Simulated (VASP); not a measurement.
# PbS (Galena) (Fm-3m) in VASP: single point with LDA

Aim: the single point of PbS (Galena) with LDA.

Everything below comes from runs of VASP 6.6.1. Logs are shortened: lines on timing, memory, paths and dates and some standing lists are left out, and cuts for length are marked.

## 1. The crystal as given

It takes space group Fm-3m (No. 225, cubic). Conventional cell: a = 5.885 Å, b = 5.885 Å, c = 5.885 Å, α = 90.00°, β = 90.00°, γ = 90.00°. S (site symmetry m-3m) has 6 Pb at 2.94 Å as nearest neighbours. Pb (site symmetry m-3m) is surrounded by 6 S at 2.94 Å.

## 2. Single point, LDA

INCAR

```
SYSTEM = PbS
PREC = Accurate
ENCUT = 520
EDIFF = 1E-7
ISMEAR = 0
SIGMA = 0.01
LREAL = .False.
LASPH = .True.
NELM = 80
ALGO = Normal
ISIF = 2
LWAVE = .False.
LCHARG = .False.
NBANDS = 17
```

KPOINTS

```
regular mesh
0
Gamma
  12 12 12
  0 0 0
```

POSCAR

```
PbS
1.0
    0.0000000000      2.9425056721      2.9425056721
    2.9425056721      0.0000000000      2.9425056721
    2.9425056721      2.9425056721      0.0000000000
S Pb
1 1
Direct
    0.5000000000      0.5000000000      0.5000000000
    0.0000000000      0.0000000000      0.0000000000
```

Potentials or basis: VASP PAW LDA potentials, release 64 (S, Pb_d).

On the command line:

```bash
> cat potpaw_LDA.64/S/POTCAR potpaw_LDA.64/Pb_d/POTCAR > POTCAR
> mpirun -np 1 vasp_std > vasp.out
```

OUTCAR:

```text
SYSTEM = PbS
   PREC = Accurate
   ENCUT = 520
   EDIFF = 1E-7
   ISMEAR = 0
   LREAL = .False.
   LASPH = .True.
   NELM = 80
   ISIF = 2

 ion  position               nearest neighbor table
   1  0.500  0.500  0.500-   2 2.94   2 2.94   2 2.94   2 2.94   2 2.94   2 2.94
   2  0.000  0.000  0.000-   1 2.94   1 2.94   1 2.94   1 2.94   1 2.94   1 2.94

  LATTYP: Found a face centered cubic cell.
 ALAT       =     5.8850113442

  Lattice vectors:

 A1 = (   0.0000000000,   2.9425056721,   2.9425056721)
 A2 = (   2.9425056721,   0.0000000000,   2.9425056721)
 A3 = (   2.9425056721,   2.9425056721,   0.0000000000)

Analysis of symmetry for initial positions (statically):
=====================================================================
 Subroutine PRICEL returns:
 Original cell was already a primitive cell.

 Routine SETGRP: Setting up the symmetry group for a
 face centered cubic supercell.

 Subroutine GETGRP returns: Found 48 space group operations
 (whereof 48 operations were pure point group operations)
 out of a pool of 48 trial point group operations.

The static configuration has the point symmetry O_h .

Analysis of symmetry for dynamics (positions and initial velocities):
=====================================================================
 Subroutine PRICEL returns:
 Original cell was already a primitive cell.

 Routine SETGRP: Setting up the symmetry group for a
 face centered cubic supercell.

 Subroutine GETGRP returns: Found 48 space group operations
 (whereof 48 operations were pure point group operations)
 out of a pool of 48 trial point group operations.

The dynamic configuration has the point symmetry O_h .

 Subroutine INISYM returns: Found 48 space group operations
 (whereof 48 operations are pure point group operations),
 and found     1 'primitive' translations

----------------------------------------------------------------------------------------

                                     Primitive cell

  volume of cell :      50.9544

  direct lattice vectors                    reciprocal lattice vectors
     0.000000000  2.942505672  2.942505672    -0.169923207  0.169923207  0.169923207
     2.942505672  0.000000000  2.942505672     0.169923207 -0.169923207  0.169923207
     2.942505672  2.942505672  0.000000000     0.169923207  0.169923207 -0.169923207

  length of vectors
     4.161331429  4.161331429  4.161331429     0.294315628  0.294315628  0.294315628

  position of ions in fractional coordinates (direct lattice)
     0.500000000  0.500000000  0.500000000
     0.000000000  0.000000000  0.000000000

  ion indices of the primitive-cell ions
   primitive index   ion index
                 1           1
                 2           2

----------------------------------------------------------------------------------------

 KPOINTS: regular mesh

Automatic generation of k-mesh.
 Grid dimensions read from file:
 generate k-points for:   12   12   12

 Generating k-lattice:

  Cartesian coordinates                     Fractional coordinates (reciprocal lattice)
    -0.014160267  0.014160267  0.014160267     0.083333333  0.000000000  0.000000000
     0.014160267 -0.014160267  0.014160267     0.000000000  0.083333333  0.000000000
     0.014160267  0.014160267 -0.014160267     0.000000000  0.000000000  0.083333333

  Length of vectors
     0.024526302  0.024526302  0.024526302

  Shift w.r.t. Gamma in fractional coordinates (k-lattice)
     0.000000000  0.000000000  0.000000000

 Subroutine IBZKPT returns following result:
 ===========================================

 Found     72 irreducible k-points:

 Following reciprocal coordinates:
            Coordinates               Weight
  0.000000  0.000000  0.000000      1.000000
  0.083333  0.000000  0.000000      8.000000
  0.166667  0.000000  0.000000      8.000000
  0.250000  0.000000  0.000000      8.000000
  0.333333  0.000000  0.000000      8.000000
  0.416667  0.000000  0.000000      8.000000
[... 16 lines left out ...]
  0.500000  0.166667  0.000000     24.000000
 -0.416667  0.166667  0.000000     24.000000
 [... further k-points ...]
   k-points           NKPTS =     72   k-points in BZ     NKDIM =     72   number of bands    NBANDS=     17
   number of dos      NEDOS =    301   number of ions     NIONS =      2
   total plane-waves  NPLWV =  32768
   dimension x,y,z NGX =    32 NGY =   32 NGZ =   32
   dimension x,y,z NGXF=    64 NGYF=   64 NGZF=   64
   ions per type =               1   1
   NGX,Y,Z   is equivalent  to a cutoff of  12.78, 12.78, 12.78 a.u.
   NGXF,Y,Z  is equivalent  to a cutoff of  25.57, 25.57, 25.57 a.u.
 SYSTEM =  PbS
   PREC   = accura    normal or accurate (medium, high low for compatibility)
   ISTART =      0    job   : 0-new  1-cont  2-samecut
   ICHARG =      2    charge: 1-file 2-atom 10-const
   ISPIN  =      1    spin polarized calculation?
   LNONCOLLINEAR =      F non collinear calculations
   LSORBIT =      F    spin-orbit coupling
   LASPH  =      T    aspherical Exc in radial PAW
   ENCUT  =  520.0 eV  38.22 Ry    6.18 a.u.   7.74  7.74  7.74*2*pi/ulx,y,z
   NELM   =     80;   NELMIN=  2; NELMDL= -5     # of ELM steps
   EDIFF  = 0.1E-06   stopping-criterion for ELM
   LREAL  =      F    real-space projection
   EDIFFG = 0.1E-05   stopping-criterion for IOM
   NSW    =      0    number of steps for IOM
   IBRION =     -1    ionic relax: 0-MD 1-quasi-New 2-CG
   NFREE  =      0    steps in history (QN), initial steepest desc. (CG)
   ISIF   =      2    stress and relaxation
   ISYM   =      2    0-nonsym 1-usesym 2-fastsym
   POTIM  = 0.5000    time-step for ionic-motion
   TEBEG  =    0.0;   TEEND  =   0.0 temperature during run
   PSTRESS=    0.0 pullay stress
   NELECT =      20.0000    total number of electrons
   NUPDOWN=      -1.0000    fix difference up-down
   EMIN   =  10.00;   EMAX   =-10.00  energy-range for DOS
   EFERMI =   0.00;   METHOD = LEGACY
   ISMEAR =     0;   SIGMA  =   0.01  broadening in eV -4-tet -1-fermi 0-gaus
   EFERMI_NEDOS =   21; number of points for ismear=-14 and -15
   IALGO  =     38    algorithm
   IMIX   =      4    mixing-type and parameters
     AMIX     =   0.40;   BMIX     =  1.00
     AMIX_MAG =   1.60;   BMIX_MAG =  1.00
  volume/ion in A,a.u.               =      25.48       171.93
  Fermi-wavevector in a.u.,A,eV,Ry     =   1.198646  2.265112 19.548193  1.436752
  Thomas-Fermi vector in A             =   2.334529
   LORBIT       =      0    0 simple, 1 ext, 2 COOP (PROOUT), +10 PAW based schemes
   GGA     = CA    functional components
   LHFCALC =     F    Hartree Fock is set to
   AEXX    =    0.0000 exact exchange contribution
   IVDW    =     0    specifies the selected vdW correction
   LEPSILON=     F    determine dielectric tensor
   LRPA    =     F    only Hartree local field effects (RPA)
 non-spin polarized calculation
 Gauss-broadening in eV      SIGMA  =   0.01
  energy-cutoff  :      520.00
  volume of cell :       50.95
 maximum number of plane-waves:      1391
   NGX = 15   NGY = 15   NGZ = 15

 number of electron      19.9999996 magnetization

 Free energy of the ion-electron system (eV)
  ---------------------------------------------------
  ext. energy  EPLUGINS =         0.00000000
  ---------------------------------------------------
  free energy    TOTEN  =        -9.99502298 eV

  energy without entropy =       -9.99502298  energy(sigma->0) =       -9.99502298

 E-fermi :   5.9952     XC(G=0): -10.1369

 val. band max:        5.9435697170   @ k =   0.5000   0.0000   0.0000
 cond. band min:       6.0613299965   @ k =   0.5000   0.0000   0.0000
 fundamental gap:      0.1177602795
 Fermi energy:         5.9952167526

 k-point     1 :       0.0000    0.0000    0.0000
  band No.  band energies     occupation
      1     -10.9055      2.00000
      2     -10.9055      2.00000
      3     -10.9055      2.00000
      4     -10.8971      2.00000
      5     -10.8971      2.00000
      6      -7.8737      2.00000
[... 9 lines left out ...]
     16      12.4993      0.00000
     17      14.2788      0.00000

 k-point     2 :       0.0833    0.0000    0.0000
  band No.  band energies     occupation
      1     -10.9051      2.00000
      2     -10.9040      2.00000
      3     -10.9040      2.00000
      4     -10.8975      2.00000
      5     -10.8975      2.00000
      6      -7.8103      2.00000
[... 9 lines left out ...]
     16      12.6900      0.00000
     17      14.9432      0.00000

 k-point     3 :       0.1667    0.0000    0.0000
  band No.  band energies     occupation
      1     -10.9079      2.00000
      2     -10.9079      2.00000
      3     -10.9043      2.00000
      4     -10.8905      2.00000
      5     -10.8905      2.00000
      6      -7.6252      2.00000
[... 9 lines left out ...]
     16      13.1210      0.00000
     17      16.2529      0.00000

 k-point     4 :       0.2500    0.0000    0.0000
  band No.  band energies     occupation
      1     -10.9162      2.00000
      2     -10.9162      2.00000
      3     -10.9036      2.00000
      4     -10.8780      2.00000
      5     -10.8780      2.00000
      6      -7.3365      2.00000
[... 9 lines left out ...]
     16      13.7462      0.00000
     17      17.7081      0.00000
[... 343 lines left out ...]
      1     -10.9623      2.00000
      2     -10.9085      2.00000
      3     -10.9052      2.00000
      4     -10.8695      2.00000
      5     -10.8526      2.00000
      6      -6.6735      2.00000
[... 9 lines left out ...]
     16      16.1859      0.00000
     17      17.2188      0.00000

 k-point    23 :       0.5000    0.1667    0.0000
  band No.  band energies     occupation
      1     -10.9639      2.00000
      2     -10.9156      2.00000
      3     -10.8986      2.00000
      4     -10.8669      2.00000
      5     -10.8499      2.00000
      6      -6.4186      2.00000
[... 9 lines left out ...]
     16      16.2394      0.00000
     17      16.6996      0.00000

 k-point    24 :      -0.4167    0.1667    0.0000
  band No.  band energies     occupation
      1     -10.9582      2.00000
      2     -10.9202      2.00000
      3     -10.8944      2.00000
      4     -10.8658      2.00000
      5     -10.8542      2.00000
      6      -6.3787      2.00000
[... 9 lines left out ...]
     16      15.3642      0.00000
     17      17.3026      0.00000

 [... further k-points ...]
[... 5 lines left out ...]
  --------------------------------------------------------------------------------------
  -------------------------------------------------------------------------------------
  Total       -0.3744419     -0.3744419     -0.3744419     -0.0000000      0.0000000      0.0000000
  in kB      -11.7737037    -11.7737037    -11.7737037     -0.0000000      0.0000000      0.0000000
  external PRESSURE =     -11.7737037 kB  Pullay stress =       0.0000000 kB

 VOLUME and BASIS-vectors are now :
 -----------------------------------------------------------------------------
  energy-cutoff  :      520.00
  volume of cell :       50.95
      direct lattice vectors                 reciprocal lattice vectors
     0.000000000  2.942505672  2.942505672    -0.169923207  0.169923207  0.169923207
     2.942505672  0.000000000  2.942505672     0.169923207 -0.169923207  0.169923207
     2.942505672  2.942505672  0.000000000     0.169923207  0.169923207 -0.169923207

 POSITION                                       TOTAL-FORCE (eV/Angst)
 -----------------------------------------------------------------------------------
      2.94251      2.94251      2.94251         0.000000     -0.000000     -0.000000
      0.00000      0.00000      0.00000        -0.000000      0.000000      0.000000
 -----------------------------------------------------------------------------------
    total drift:                                0.000000     -0.000000     -0.000000

  FREE ENERGIE OF THE ION-ELECTRON SYSTEM (eV)
  ---------------------------------------------------
  free  energy   TOTEN  =        -9.9950229785 eV

  energy  without entropy=       -9.9950229785  energy(sigma->0) =       -9.99502298
```

It took 17 s on 1 thread of Intel Xeon 6975P-C (Granite Rapids), shared host; peak memory 0.19 GiB.

Results:

- Free energy: -9.9950 eV
- Pressure: -1.2 GPa
- Band gap on the k mesh: 0.12 eV, direct

Caveat: spin-orbit coupling is left out, which as a rule narrows the gap of such compounds by several tenths of an eV. A k mesh can miss the band edges.
